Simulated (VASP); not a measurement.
# Lattice of LuNiC2 across functionals and dispersion corrections, part 4 of 4

Which functional gives the lattice of LuNiC2 as experiment finds it, and is a dearer one worth its cost? LASPH is on for some levels and off for others; the table marks which. The start is a computed cell from the Materials Project.

VASP 6.6.1, plane waves and PAW; the level of theory is named at each step.

Still holding for the runs below: The data set Lu_3 holds the 4f electrons frozen in the core, so no f bands or f moments appear.

So far. Step 7 (Relaxation with SCAN): It ends at 11.24 Å³/atom, -1.0 % from the start, with 0.03 GPa left. The conventional cell has a = 3.432, b = 4.432 and c = 5.912 Å. Step 8 (Relaxation with r2SCAN + D4): It ends at 11.27 Å³/atom, -0.8 % from the start, with 0.05 GPa left. The conventional cell has a = 3.433, b = 4.452 and c = 5.901 Å. Against plain r2SCAN, the dispersion term moves a by -0.5 %, b by -0.2 % and c by -0.2 %.

### Step 9. Relaxation with AM05

This step: AM05, spin-polarised from a ferromagnetic start (one magnetic atom a cell), 4f electrons in the core; plane waves and PAW (Lu_3, Ni, C) (VASP 6.6.1).

AM05 is built from the electron gas and the surface model, and does well on lattice constants.

The input, INCAR:

```
SYSTEM = LuNiC2
PREC = Accurate
ENCUT = 560
EDIFF = 1E-06
NELM = 100
ISMEAR = -1
SIGMA = 0.05
LREAL = .FALSE.
ALGO = Normal
GGA = AM
NBANDS = 21
ISPIN = 2
MAGMOM = 0 1 0 0
LMAXMIX = 4
LORBIT = 11
LWAVE = .FALSE.
LCHARG = .FALSE.
KPAR = 4
IBRION = 2
NSW = 60
ISIF = 3
EDIFFG = -0.01
```

The input, POSCAR:

```
LuNiC2
1.0
    3.4477031900      0.0000000000      0.0000000000
    0.0000000000      2.2283648400      2.9569991500
    0.0000000000     -2.2283648400      2.9569991500
Lu Ni C
1 1 2
Direct
    0.0000000000      0.9982328700      0.9982328700
    0.5000000000      0.3889052300      0.3889052300
    0.5000000000      0.8530720600      0.5447908500
    0.5000000000      0.5447908500      0.8530720600
```

The input, KPOINTS:

```
Automatic mesh
0
Gamma
8 8 8
0 0 0
```

The projector-augmented-wave data sets are Lu_3, Ni and C (PBE family, release 64).

Command:

```bash
> mpirun -np 4 vasp_std
```

The log of the run:

```text
[... set-up lines as in an earlier step ...]
 entering main loop
       N       E                     dE             d eps       ncg     rms          rms(c)
DAV:   1     0.135415048066E+03    0.13542E+03   -0.12958E+04 13022   0.164E+03
DAV:   2    -0.247372484036E+02   -0.16015E+03   -0.15223E+03 14242   0.536E+02
DAV:   3    -0.364794895050E+02   -0.11742E+02   -0.11503E+02 14862   0.116E+02
DAV:   4    -0.367628398404E+02   -0.28335E+00   -0.28208E+00 13215   0.132E+01
[...]
DAV:  14    -0.310735962845E+02    0.34136E-04   -0.15777E-04 15614   0.135E-01    0.544E-02
DAV:  15    -0.310735825600E+02    0.13724E-04   -0.60638E-05 14710   0.104E-01    0.165E-02
DAV:  16    -0.310735823310E+02    0.22901E-06   -0.53163E-06  9156   0.214E-02
   1 F= -.31073582E+02 E0= -.31069302E+02  d E =-.310736E+02  mag=    -0.0000
[... from here on, the cycles between the ionic steps are left out ...]
   2 F= -.31078334E+02 E0= -.31074219E+02  d E =-.475176E-02  mag=    -0.0000
   3 F= -.31085774E+02 E0= -.31081592E+02  d E =-.121918E-01  mag=     0.0000
   4 F= -.31086904E+02 E0= -.31082624E+02  d E =-.112953E-02  mag=     0.0000
   5 F= -.31087108E+02 E0= -.31082857E+02  d E =-.133364E-02  mag=    -0.0000
   6 F= -.31087480E+02 E0= -.31083157E+02  d E =-.372603E-03  mag=    -0.0000
   7 F= -.31087718E+02 E0= -.31083425E+02  d E =-.610371E-03  mag=     0.0000
   8 F= -.31087773E+02 E0= -.31083483E+02  d E =-.549343E-04  mag=     0.0000
 trial-energy change:   -0.000055  1 .order   -0.000055   -0.000094   -0.000016
 step:   0.6728(harm=  0.6728)  dis= 0.00071  next Energy=   -31.087775 (dE=-0.567E-04)
 reached required accuracy - stopping structural energy minimisation
```

Run time: 3.8 min. Hardware: 4 MPI ranks of AMD EPYC 7R13 (Zen 3), shared host; peak memory 1.3 GiB; 15 min of CPU time.

Parts of OUTCAR (step 9):

```text
  Total       -0.0067552      0.0015731     -0.0008009      0.0000000      0.0000000      0.0000000
  in kB       -0.2437346      0.0567576     -0.0288973      0.0000000      0.0000000      0.0000000
  external PRESSURE =      -0.0719581 kB  Pullay stress =       0.0000000 kB

 POSITION                                       TOTAL-FORCE (eV/Angst)
 -----------------------------------------------------------------------------------
      0.00000      0.00000      5.85180         0.000000      0.000000      0.002874
      1.69993      0.00000      2.27621         0.000000      0.000000     -0.008454
      1.69993      0.68955      4.09908         0.000000     -0.002639      0.002790
      1.69993     -0.68955      4.09908         0.000000      0.002639      0.002790
 -----------------------------------------------------------------------------------
    total drift:                                0.000000      0.000000     -0.000378

  FREE ENERGIE OF THE ION-ELECTRON SYSTEM (eV)
  ---------------------------------------------------
  free  energy   TOTEN  =       -31.0877730687 eV

  energy  without entropy=      -31.0791921438  energy(sigma->0) =      -31.08348261

 magnetization (x)
# of ion       s       p       d       tot
------------------------------------------
    1       -0.000  -0.000   0.000   0.000
    2        0.000   0.000   0.000   0.000
    3       -0.000  -0.000   0.000  -0.000
    4       -0.000  -0.000   0.000  -0.000
--------------------------------------------------
tot          0.000   0.000   0.000   0.000

[... 2 parts as in an earlier step ...]

[... 2 further parts left out ...]
[key lines of the parts left out:]
E-fermi :   7.0204
```

It ends at 11.10 Å³/atom, -2.3 % from the start, with -0.01 GPa left. The conventional cell has a = 3.400, b = 4.456 and c = 5.862 Å.

### Step 10. The cells as a table

This step: relaxed cells at several levels; plane waves and PAW (VASP 6.6.1).

No new run; the numbers come from the runs before.

Lengths are those of the conventional cell; cost is the wall time of each run, as given at its step, times its ranks, without the set-up around it; LASPH differs between rows, which moves results and costs too. Results by level, by row:

```csv
level,volume (Å³/atom),change from the start (%),a (Å),b (Å),c (Å),largest site moment (μB),cost (core minutes),LASPH
LDA,10.87,-4.3,3.371,4.427,5.824,0,26.6,off
PBEsol,11.13,-2,3.405,4.456,5.87,0,22.9,off
r2SCAN,11.37,0.1,3.448,4.459,5.916,0,69.6,on
r2SCAN + rVV10,11.28,-0.7,3.431,4.454,5.904,0,85.8,on
optB88-vdW,11.52,1.4,3.445,4.485,5.967,0,28.7,on
SCAN,11.24,-1,3.432,4.432,5.912,0,95.4,on
r2SCAN + D4,11.27,-0.8,3.433,4.452,5.901,0,69.7,on
AM05,11.1,-2.3,3.4,4.456,5.862,0,15.1,off
```

### Step 11. Results

| Property | Result |
| --- | --- |
| volume, LDA | 10.87 Å³/atom |
| volume, PBEsol | 11.13 Å³/atom |
| volume, r2SCAN | 11.37 Å³/atom |
| volume, r2SCAN + rVV10 | 11.28 Å³/atom |
| volume, optB88-vdW | 11.52 Å³/atom |
| volume, SCAN | 11.24 Å³/atom |
| volume, r2SCAN + D4 | 11.27 Å³/atom |
| volume, AM05 | 11.10 Å³/atom |

**Reading.** For LuNiC2 the levels give volumes between 10.87 Å³/atom (LDA) and 11.52 Å³/atom (optB88-vdW), a spread of 6.0 %, while the cost of the finished runs spans a factor of 6.3. Within 1 % of experiment on every length: optB88-vdW. The nearest, optB88-vdW, is among the cheap ones. Thermal and zero-point expansion, often some tenths of a per cent in length, bear on this order: with the measured lengths lowered by an assumed 0.4 % the nearest is still optB88-vdW. The costs hold the number of ionic steps as well as the price of the functional. The closing table has room for seven levels; AM05 stands in the table of levels alone. All runs lost the moments they were started with, so they describe a non-magnetic state; an order that doesn't fit this cell would change the volume. Adding rVV10 to r2SCAN changes the volume by -0.8 % (a by -0.5 %, b by -0.1 % and c by -0.2 %). Adding D4 to r2SCAN changes the volume by -0.9 % (a by -0.5 %, b by -0.2 % and c by -0.2 %). Pairwise corrections of the D and TS kind ignore the screening in a metal, so they may overbind here. Within 0.02 Å all end in space group Amm2; the runs can't lower the symmetry of the start. Only the typed magnetic starts were tried, so the magnetic ground state may differ and with it the other results. LASPH is on for some levels and off for others, so differences between them are not the functional's alone. Each is a single relaxation on the plane waves of the start cell, so larger changes of volume carry a basis-set error that was not tested here.

Comparison with the measured values:

```
              quantity  measured             LDA          PBEsol          r2SCAN  r2SCAN + rVV10      optB88-vdW            SCAN     r2SCAN + D4
lattice constant a (Å)    3.4506  3.371 (-2.3 %)  3.405 (-1.3 %)  3.448 (-0.1 %)  3.431 (-0.6 %)  3.445 (-0.2 %)  3.432 (-0.5 %)  3.433 (-0.5 %)
lattice constant b (Å)    4.4787  4.427 (-1.2 %)  4.456 (-0.5 %)  4.459 (-0.4 %)  4.454 (-0.6 %)  4.485 (+0.1 %)  4.432 (-1.0 %)  4.452 (-0.6 %)
lattice constant c (Å)    5.9857  5.824 (-2.7 %)  5.870 (-1.9 %)  5.916 (-1.2 %)  5.904 (-1.4 %)  5.967 (-0.3 %)  5.912 (-1.2 %)  5.901 (-1.4 %)
```

Measured values from arxiv:1802.02061 (2018).

How well it matches: For the lattice constant a, of the levels listed nearest comes r2SCAN (-0.1 %) and farthest LDA (-2.3 %). For the lattice constant b, of the levels listed nearest comes optB88-vdW (+0.1 %) and farthest LDA (-1.2 %). For the lattice constant c, of the levels listed nearest comes optB88-vdW (-0.3 %) and farthest LDA (-2.7 %). The magnetic state of these runs (no moments) need not be that of the sample, so the match is not graded. Zero-point motion and thermal expansion (measured at up to 298 K) are not in the computed lattice constants.

[Lines on the potential files, build, host, timing and source positions are cut from VASP's logs without a mark.]

[Logs are printed without paths, hosts, clocks, repeated set-up lines and the standing remarks that a program may print on its own settings, such as how far it seeks lower states.]

[Hosts, paths, dates, database ids (printed as entryN), source tags and the programs' standing remarks are cut or masked in the printed files.]

[A measured line is paired with the nearest computed mode of its activity, which favours agreement.]

[In band tables of VASP the shares of atoms and orbitals are scaled to a sum of 1 inside the atoms' spheres.]
